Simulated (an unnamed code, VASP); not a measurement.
# Cross-check of LaBiS2O between VASP and the unnamed code, part 2 of 3

Wanted: the spread between two codes on one cell, functional and k mesh.

VASP 6.6.1 and the unnamed code.

So far. Step 2 (VASP: band structure, PBE): The run ends at a pressure of 1.30 GPa, with forces up to 0.45 eV/Å.

**4. Side by side**

Known differences besides the PAW data sets themselves: the cutoff is 420 eV in the unnamed code and 460 eV in VASP. Total energies have different zeros and are not compared.

The two programs side by side:

| quantity | unnamed code | VASP | difference |
| --- | --- | --- | --- |
| pressure (GPa) | 1.58 | 1.30 | +0.27 |
| gap over the path points (eV) | 0.924 | 0.926 | -0.002 |

Forces (eV/Å; atoms numbered as in POSCAR):

| atom | unnamed code x, y, z | VASP x, y, z |
| --- | --- | --- |
| Bi1 | 0.000, 0.000, -0.099 | 0.000, 0.000, -0.093 |
| Bi2 | 0.000, 0.000, 0.099 | 0.000, 0.000, 0.093 |
| La3 | 0.000, 0.000, -0.471 | 0.000, 0.000, -0.454 |
| La4 | 0.000, 0.000, 0.471 | 0.000, 0.000, 0.454 |
| S5 | 0.000, 0.000, -0.003 | 0.000, 0.000, -0.004 |
| S6 | 0.000, 0.000, 0.003 | 0.000, 0.000, 0.004 |
| S7 | 0.000, 0.000, -0.008 | 0.000, 0.000, -0.006 |
| S8 | 0.000, 0.000, 0.008 | 0.000, 0.000, 0.006 |
| O9 | 0.000, 0.000, 0.000 | 0.000, 0.000, 0.000 |
| O10 | 0.000, 0.000, 0.000 | 0.000, 0.000, 0.000 |

Levels at points of the path, from each program's valence-band top (eV; 4 filled, then empty):

| k (reciprocal lattice) | unnamed code | VASP |
| --- | --- | --- |
| 0.000 0.000 0.000 | -0.43 -0.43 -0.03 -0.03 3.53 3.88 3.93 | -0.44 -0.44 -0.03 -0.03 3.56 3.88 3.94 |
| 0.000 0.143 0.000 | -0.52 -0.50 -0.17 -0.10 3.44 3.77 3.81 | -0.52 -0.50 -0.17 -0.10 3.44 3.78 3.83 |
| 0.000 0.286 0.000 | -0.67 -0.51 -0.31 -0.28 2.14 2.57 2.61 | -0.67 -0.51 -0.31 -0.28 2.14 2.57 2.61 |
| 0.000 0.500 0.000 | -0.68 -0.68 0.00 0.00 0.92 0.92 1.52 | -0.68 -0.68 0.00 0.00 0.93 0.93 1.52 |
| 0.071 0.500 0.000 | -0.70 -0.70 -0.18 -0.18 1.23 1.23 2.00 | -0.71 -0.71 -0.18 -0.18 1.23 1.23 2.00 |
| 0.286 0.500 0.000 | -1.06 -1.06 -0.73 -0.73 3.42 3.42 3.83 | -1.06 -1.06 -0.73 -0.73 3.42 3.42 3.84 |
| 0.429 0.500 0.000 | -1.11 -1.11 -0.75 -0.75 3.79 3.79 4.34 | -1.12 -1.12 -0.75 -0.75 3.81 3.81 4.39 |
| 0.429 0.429 0.000 | -1.21 -1.00 -0.78 -0.72 3.72 3.76 4.33 | -1.21 -1.01 -0.78 -0.72 3.73 3.77 4.38 |
| 0.286 0.286 0.000 | -0.97 -0.64 -0.51 -0.32 2.16 2.45 3.62 | -0.98 -0.64 -0.51 -0.33 2.16 2.45 3.64 |
| 0.071 0.071 0.000 | -0.50 -0.46 -0.10 -0.09 3.63 3.68 3.84 | -0.50 -0.46 -0.10 -0.09 3.64 3.71 3.85 |

The forces differ by 4.8 meV/Å r.m.s., which is 4.0 % of the r.m.s. force of 0.12 eV/Å (both taken over all components). Among the levels compared (up to four filled and three empty ones at each point), filled levels agree within 7 meV and empty ones within 56 meV. The unnamed code's pressure holds a Pulay correction of 0.11 GPa; VASP's holds none.

**5. VASP: band structure, r2SCAN**

Levels along a path test the potential and the projectors away from the mesh points.

Contents of INCAR:

```
SYSTEM = LaBiS2O
PREC = Accurate
ENCUT = 460
EDIFF = 1E-06
NELM = 100
ISMEAR = 0
SIGMA = 0.03
LREAL = .FALSE.
ALGO = Normal
METAGGA = R2SCAN
LASPH = .TRUE.
NBANDS = 68
LORBIT = 11
LWAVE = .FALSE.
LCHARG = .FALSE.
KPAR = 8
NCORE = 2
```

Contents of POSCAR:

```
LaBiS2O
1.0
    4.0646000000      0.0000000000      0.0000000000
    0.0000000000      4.0646000000      0.0000000000
    0.0000000000      0.0000000000     13.8614000000
Bi La S O
2 2 4 2
Direct
    0.5000000000      0.0000000000      0.1314327886
    0.0000000000      0.5000000000      0.8685672114
    0.0000000000      0.5000000000      0.4126418739
    0.5000000000      0.0000000000      0.5873581261
    0.5000000000      0.0000000000      0.3115565074
    0.0000000000      0.5000000000      0.6884434926
    0.0000000000      0.5000000000      0.1096935560
    0.5000000000      0.0000000000      0.8903064440
    0.5000000000      0.5000000000      0.5000000000
    0.0000000000      0.0000000000      0.5000000000
```

Contents of KPOINTS:

```
Automatic mesh
0
Gamma
6 6 2
0 0 0
```

Contents of KPOINTS_OPT:

```
Line mode
8
Line-mode
Reciprocal
  0.00000000   0.00000000   0.00000000 GAMMA
  0.00000000   0.50000000   0.00000000 X

  0.00000000   0.50000000   0.00000000 X
  0.50000000   0.50000000   0.00000000 M

  0.50000000   0.50000000   0.00000000 M
  0.00000000   0.00000000   0.00000000 GAMMA

  0.00000000   0.00000000   0.00000000 GAMMA
  0.00000000   0.00000000   0.50000000 Z

  0.00000000   0.00000000   0.50000000 Z
  0.00000000   0.50000000   0.50000000 R

  0.00000000   0.50000000   0.50000000 R
  0.50000000   0.50000000   0.50000000 A

  0.50000000   0.50000000   0.50000000 A
  0.00000000   0.00000000   0.50000000 Z

  0.00000000   0.50000000   0.00000000 X
  0.00000000   0.50000000   0.50000000 R

  0.50000000   0.50000000   0.00000000 M
  0.50000000   0.50000000   0.50000000 A
```

The projector-augmented-wave data sets are Bi_d, La, S and O (PBE family, release 64).

Launch:

```bash
> mpirun -np 16 vasp_std
```

Numbers of over 12 decimals in the logs are rounded to 6 here.

The program printed:

```text
[banner, memory and clock lines left out]
running   16 mpi-ranks, on    1 nodes
[...]
|                                                                             |
|               ----> ADVICE to this user running VASP <----                  |
|                                                                             |
|     You enforced a specific xc type in the INCAR file but a different       |
|     [... a line on the potential file left out ...]
|     I HOPE YOU KNOW WHAT YOU ARE DOING!                                     |
|                                                                             |

 LDA part: xc-table for (None), standard interpolation
 POSCAR, INCAR and KPOINTS ok, starting setup
[...]
entering main loop
       N       E                     dE             d eps       ncg     rms          rms(c)
DAV:   1     0.893469004570E+03    0.89347E+03   -0.33624E+04  2904   0.160E+03
DAV:   2     0.502819534278E+01   -0.88844E+03   -0.77694E+03  2824   0.406E+02
[...]
DAV:  20    -0.240072932789E+03    0.47998E-05   -0.82383E-06  3544   0.974E-03    0.377E-02
DAV:  21    -0.240072933493E+03   -0.70446E-06   -0.30742E-07  1648   0.398E-03
   1 F= -.24007293E+03 E0= -.24007293E+03  d E =-.784454E-11
 Start KPOINTS_OPT (optional k-point list driver)
k-point batch [1-20\72]
       N       E                     dE             ncg
DAV:   1     0.108640800443E+05   -0.26298E+05     2972
DAV:   2    -0.696906288965E+04   -0.17833E+05     2896
DAV:   3    -0.114421278876E+05   -0.44731E+04     3276
DAV:   4    -0.119384853418E+05   -0.49636E+03     4224
[...]
DAV:  10    -0.119688562607E+05   -0.35300E-04     4432
DAV:  11    -0.119688562627E+05   -0.19321E-05     3136
DAV:  12    -0.119688562629E+05   -0.23763E-06     2560
[...]
k-point batch [61-72\72]
       N       E                     dE             ncg
DAV:   1     0.167890003997E+05   -0.24602E+05     1764
DAV:   2     0.613568840273E+04   -0.10653E+05     1712
DAV:   3     0.346956310337E+04   -0.26661E+04     2020
DAV:   4     0.318722577845E+04   -0.28234E+03     2504
[...]
DAV:   9     0.317091468747E+04   -0.22158E-03     2984
DAV:  10     0.317091467315E+04   -0.14323E-04     2544
DAV:  11     0.317091467244E+04   -0.70280E-06     1840
```

From OUTCAR (step 5):

```text
  Total       -0.3143070     -0.3143070      1.6762679      0.0000000      0.0000000      0.0000000
  in kB       -2.1989830     -2.1989830     11.7276577      0.0000000      0.0000000      0.0000000
  external PRESSURE =       2.4432306 kB  Pullay stress =       0.0000000 kB

 POSITION                                       TOTAL-FORCE (eV/Angst)
 -----------------------------------------------------------------------------------
      2.03230      0.00000      1.82184        -0.000000     -0.000000      0.074277
      0.00000      2.03230     12.03956         0.000000     -0.000000     -0.074277
      0.00000      2.03230      5.71979        -0.000000     -0.000000     -0.387218
      2.03230      0.00000      8.14161         0.000000     -0.000000      0.387218
      2.03230      0.00000      4.31861         0.000000     -0.000000     -0.207249
      0.00000      2.03230      9.54279         0.000000     -0.000000      0.207249
      0.00000      2.03230      1.52051         0.000000     -0.000000      0.055084
      2.03230      0.00000     12.34089        -0.000000     -0.000000     -0.055084
      2.03230      2.03230      6.93070        -0.000000      0.000000      0.000000
      0.00000      0.00000      6.93070        -0.000000     -0.000000      0.000000
 -----------------------------------------------------------------------------------
    total drift:                                0.000000     -0.000000      0.000000

  FREE ENERGIE OF THE ION-ELECTRON SYSTEM (eV)
  ---------------------------------------------------
  free  energy   TOTEN  =      -240.0729334933 eV

  energy  without entropy=     -240.0729334933  energy(sigma->0) =     -240.07293349

[... 2 parts as in an earlier step ...]

[... 1 further part left out ...]
[key lines of the parts left out:]
E-fermi :   5.2157
```

The run ends at a pressure of 0.24 GPa, with forces up to 0.39 eV/Å.

**6. The unnamed code: band structure, r2SCAN**

The same cell, functional, mesh and smearing now go to the unnamed code, which takes its cutoff from its data sets.

Contents of input.yaml:

```yaml
crystal:
  lattice:
    - [4.0646, 0.0, 0.0]
    - [0.0, 4.0646, 0.0]
    - [0.0, 0.0, 13.8614]
  atoms:
    - { symbol: Bi, position: [0.5, 0.0, 0.1314327886] }
    - { symbol: Bi, position: [0.0, 0.5, 0.8685672114] }
    - { symbol: La, position: [0.0, 0.5, 0.4126418739] }
    - { symbol: La, position: [0.5, 0.0, 0.5873581261] }
    - { symbol: S, position: [0.5, 0.0, 0.3115565074] }
    - { symbol: S, position: [0.0, 0.5, 0.6884434926] }
    - { symbol: S, position: [0.0, 0.5, 0.109693556] }
    - { symbol: S, position: [0.5, 0.0, 0.890306444] }
    - { symbol: O, position: [0.5, 0.5, 0.5] }
    - { symbol: O, position: [0.0, 0.0, 0.5] }
hamiltonian:
  xc: r2scan
  pseudopotentials: { kind: paw }
kpoints:
  mp_grid: { grid: [6, 6, 2] }
  band_path:
    path:
      - [0.0, 0.0, 0.0]
      - [0.0, 0.14286, 0.0]
      - [0.0, 0.28571, 0.0]
      - [0.0, 0.5, 0.0]
      - [0.07143, 0.5, 0.0]
      - [0.28571, 0.5, 0.0]
      - [0.42857, 0.5, 0.0]
      - [0.42857, 0.42857, 0.0]
      - [0.28571, 0.28571, 0.0]
      - [0.07143, 0.07143, 0.0]
      - [0.0, 0.0, 0.0]
      - [0.0, 0.0, 0.14286]
      - [0.0, 0.0, 0.35714]
      - [0.0, 0.0, 0.5]
      - [0.0, 0.14286, 0.5]
      - [0.0, 0.28571, 0.5]
      - [0.0, 0.5, 0.5]
      - [0.07143, 0.5, 0.5]
      - [0.28571, 0.5, 0.5]
      - [0.42857, 0.5, 0.5]
      - [0.5, 0.5, 0.5]
      - [0.28571, 0.28571, 0.5]
      - [0.14286, 0.14286, 0.5]
      - [0.0, 0.5, 0.0]
      - [0.0, 0.5, 0.14286]
      - [0.0, 0.5, 0.35714]
      - [0.0, 0.5, 0.5]
      - [0.5, 0.5, 0.14286]
      - [0.5, 0.5, 0.28571]
      - [0.5, 0.5, 0.5]
    npoints: 1
scf:
  occupations: { method: gaussian, width: 0.03 }
  n_extra_bands: 11
output:
  forces: true
  stress: true
  eigenvalues: true
```

Launch:

```bash
> dft run input.yaml --threads 4 --pin off --max-ram 9216MiB --backend cpu --events-out ev --progress --plain --runs-dir out
```

The program printed:

```text
[...]
Crystal: 10 atoms, lattice volume = 229.004 Å³
Basis set: ecut = 500 eV, 5867 PW (Γ), exchange–correlation on 120×120×432 points (64 copies of the dense FFT grid, shifted against one another)
Bands: 55, of which v1, the nominal top of the filled ones, is band 44 counted from 1 (43 counted from 0)
Symmetry: 16 space group operations
[...]
k-points: 20 of 72
[...]
k-point 0: bands = [... 40 lower, 7.2548, 7.2548, 7.6768, 7.6768, 11.7574, 11.9745, 12.0541, 12.2966, ... 7 higher]
  k-point 1: bands = [... 40 lower, 7.2745, 7.4476, 7.6648, 7.6648, 11.7780, 11.8451, 11.8846, 12.2363, ... 7 higher]
  k-point 2: bands = [... 40 lower, 7.1475, 7.1802, 7.5221, 7.5806, 11.3299, 11.7231, 11.8012, 11.8476, ... 7 higher]
  k-point 19: bands = [... 40 lower, 6.5947, 6.5947, 6.8394, 6.8394, 11.9334, 11.9334, 12.6830, 12.6830, ... 7 higher]
[key lines of the parts left out:]
SCF converged after 9 iterations
Free energy (F): -42126.147731 eV
Fermi energy:    8.361949 eV
P = ⅓ Tr σ = 0.5682 GPa (5.682 kbar)
```

It took 15 s on 4 threads of Arm Neoverse V2, shared host; peak memory 1.2 GiB; 59 s of CPU time.

**7. Differences**

What differs besides the data sets and the points named for the pairs above, as far as they apply: VASP keeps PBE cores, the unnamed code makes them for the functional; the cutoff is 500 eV in the unnamed code and 460 eV in VASP. Total energies have different zeros and are not compared.

Both answers:

| quantity | unnamed code | VASP | difference |
| --- | --- | --- | --- |
| pressure (GPa) | 0.57 | 0.24 | +0.32 |
| gap over the path points (eV) | 1.138 | 1.139 | -0.001 |

Forces (eV/Å; atoms numbered as in POSCAR):

| atom | unnamed code x, y, z | VASP x, y, z |
| --- | --- | --- |
| Bi1 | 0.000, 0.000, 0.077 | 0.000, 0.000, 0.074 |
| Bi2 | 0.000, 0.000, -0.077 | 0.000, 0.000, -0.074 |
| La3 | 0.000, 0.000, -0.420 | 0.000, 0.000, -0.387 |
| La4 | 0.000, 0.000, 0.420 | 0.000, 0.000, 0.387 |
| S5 | 0.000, 0.000, -0.217 | 0.000, 0.000, -0.207 |
| S6 | 0.000, 0.000, 0.217 | 0.000, 0.000, 0.207 |
| S7 | 0.000, 0.000, 0.055 | 0.000, 0.000, 0.055 |
| S8 | 0.000, 0.000, -0.055 | 0.000, 0.000, -0.055 |
| O9 | 0.000, 0.000, 0.000 | 0.000, 0.000, 0.000 |
| O10 | 0.000, 0.000, 0.000 | 0.000, 0.000, 0.000 |

Levels at points of the path, from each program's valence-band top (eV; 4 filled, then empty):

| k (reciprocal lattice) | unnamed code | VASP |
| --- | --- | --- |
| 0.000 0.000 0.000 | -0.54 -0.54 -0.12 -0.12 3.96 4.18 4.26 | -0.54 -0.54 -0.12 -0.12 3.99 4.19 4.27 |
| 0.000 0.143 0.000 | -0.62 -0.60 -0.25 -0.19 3.75 4.09 4.16 | -0.62 -0.60 -0.25 -0.19 3.75 4.10 4.16 |
| 0.000 0.286 0.000 | -0.77 -0.61 -0.40 -0.33 2.39 2.75 2.87 | -0.78 -0.61 -0.40 -0.33 2.39 2.75 2.87 |
| 0.000 0.500 0.000 | -0.78 -0.78 0.00 0.00 1.14 1.14 1.66 | -0.77 -0.77 0.00 0.00 1.14 1.14 1.66 |
| 0.071 0.500 0.000 | -0.81 -0.81 -0.21 -0.21 1.44 1.44 2.16 | -0.80 -0.80 -0.21 -0.21 1.45 1.45 2.16 |
| 0.286 0.500 0.000 | -1.16 -1.16 -0.83 -0.83 3.73 3.73 4.14 | -1.16 -1.16 -0.83 -0.83 3.74 3.74 4.15 |
| 0.429 0.500 0.000 | -1.19 -1.19 -0.86 -0.86 4.15 4.15 4.85 | -1.19 -1.19 -0.86 -0.86 4.16 4.16 4.88 |
| 0.429 0.429 0.000 | -1.29 -1.08 -0.89 -0.83 4.08 4.10 4.83 | -1.29 -1.08 -0.89 -0.83 4.08 4.11 4.86 |
| 0.286 0.286 0.000 | -1.08 -0.72 -0.59 -0.41 2.37 2.67 3.95 | -1.09 -0.71 -0.59 -0.41 2.37 2.67 3.96 |
| 0.071 0.071 0.000 | -0.60 -0.56 -0.18 -0.18 3.93 4.12 4.14 | -0.60 -0.56 -0.18 -0.18 3.93 4.15 4.15 |

The forces differ by 9.0 meV/Å r.m.s., which is 7.7 % of the r.m.s. force of 0.12 eV/Å (both taken over all components). Among the levels compared (up to four filled and three empty ones at each point), filled levels agree within 7 meV and empty ones within 31 meV.

**8. The unnamed code: band structure, LDA, spin-orbit coupling**

Levels along a path test the potential and the projectors away from the mesh points.

Changes to input.yaml since step 6:

```diff
@@ -17,6 +17,9 @@
 hamiltonian:
-  xc: r2scan
-  pseudopotentials: { kind: paw }
+  xc: lda
+  pseudopotentials: { kind: paw_fr }
+magnetization:
+  noncollinear: true
+  spin_orbit: true
 kpoints:
-  mp_grid: { grid: [6, 6, 2] }
+  mp_grid: { grid: [4, 4, 2] }
   band_path:
@@ -26,2 +29,3 @@
       - [0.0, 0.28571, 0.0]
+      - [0.0, 0.42857, 0.0]
       - [0.0, 0.5, 0.0]
@@ -56,3 +60,3 @@
   occupations: { method: gaussian, width: 0.03 }
-  n_extra_bands: 11
+  n_extra_bands: 22
 output:
```

The program printed:

```text
[...]
non-collinear run that drives no moment, with spin-orbit: no starting moment large enough to seed its density (crystal.atoms[].spin), no starting occupations that ask for one, no magnetisation constraint and no magnetic field, so the semilocal B_xc is pinned to zero
Crystal: 10 atoms, lattice volume = 229.004 Å³
Basis set: ecut = 420 eV, 4479 PW (Γ)
[...]
k-point 1: bands = [... 84 lower, 7.4581, 7.4581, 7.5765, 7.5765, 10.5065, 10.5065, 10.7951, 10.7951, ... 18 higher]
  k-point 2: bands = [... 84 lower, 7.3116, 7.3116, 7.3671, 7.3671, 9.4899, 9.4899, 9.8441, 9.8441, ... 18 higher]
  k-point 11: bands = [... 84 lower, 6.8339, 6.8339, 6.8339, 6.8339, 10.9339, 10.9339, 10.9339, 10.9339, ... 18 higher]
[key lines of the parts left out:]
SCF converged after 10 iterations
Magnetization: |M| = 0.0000 μB,  M = (+0.0000, +0.0000, +0.0000) μB
Free energy (F): -41015.008442 eV
Fermi energy:    7.877860 eV
P = ⅓ Tr σ = -3.6050 GPa (-36.050 kbar)
```

Run time: 93 s. Hardware: 4 threads; peak memory 2.1 GiB; 6.1 min of CPU time.

[end of part 2 of 3]

[Lines on the potential files, build, host, timing and source positions are cut from VASP's logs without a mark.]

[Logs are printed without paths, hosts, clocks, repeated set-up lines and the standing remarks that a program may print on its own settings, such as how far it seeks lower states.]

[Hosts, paths, dates, database ids (printed as entryN), source tags and the programs' standing remarks are cut or masked in the printed files.]
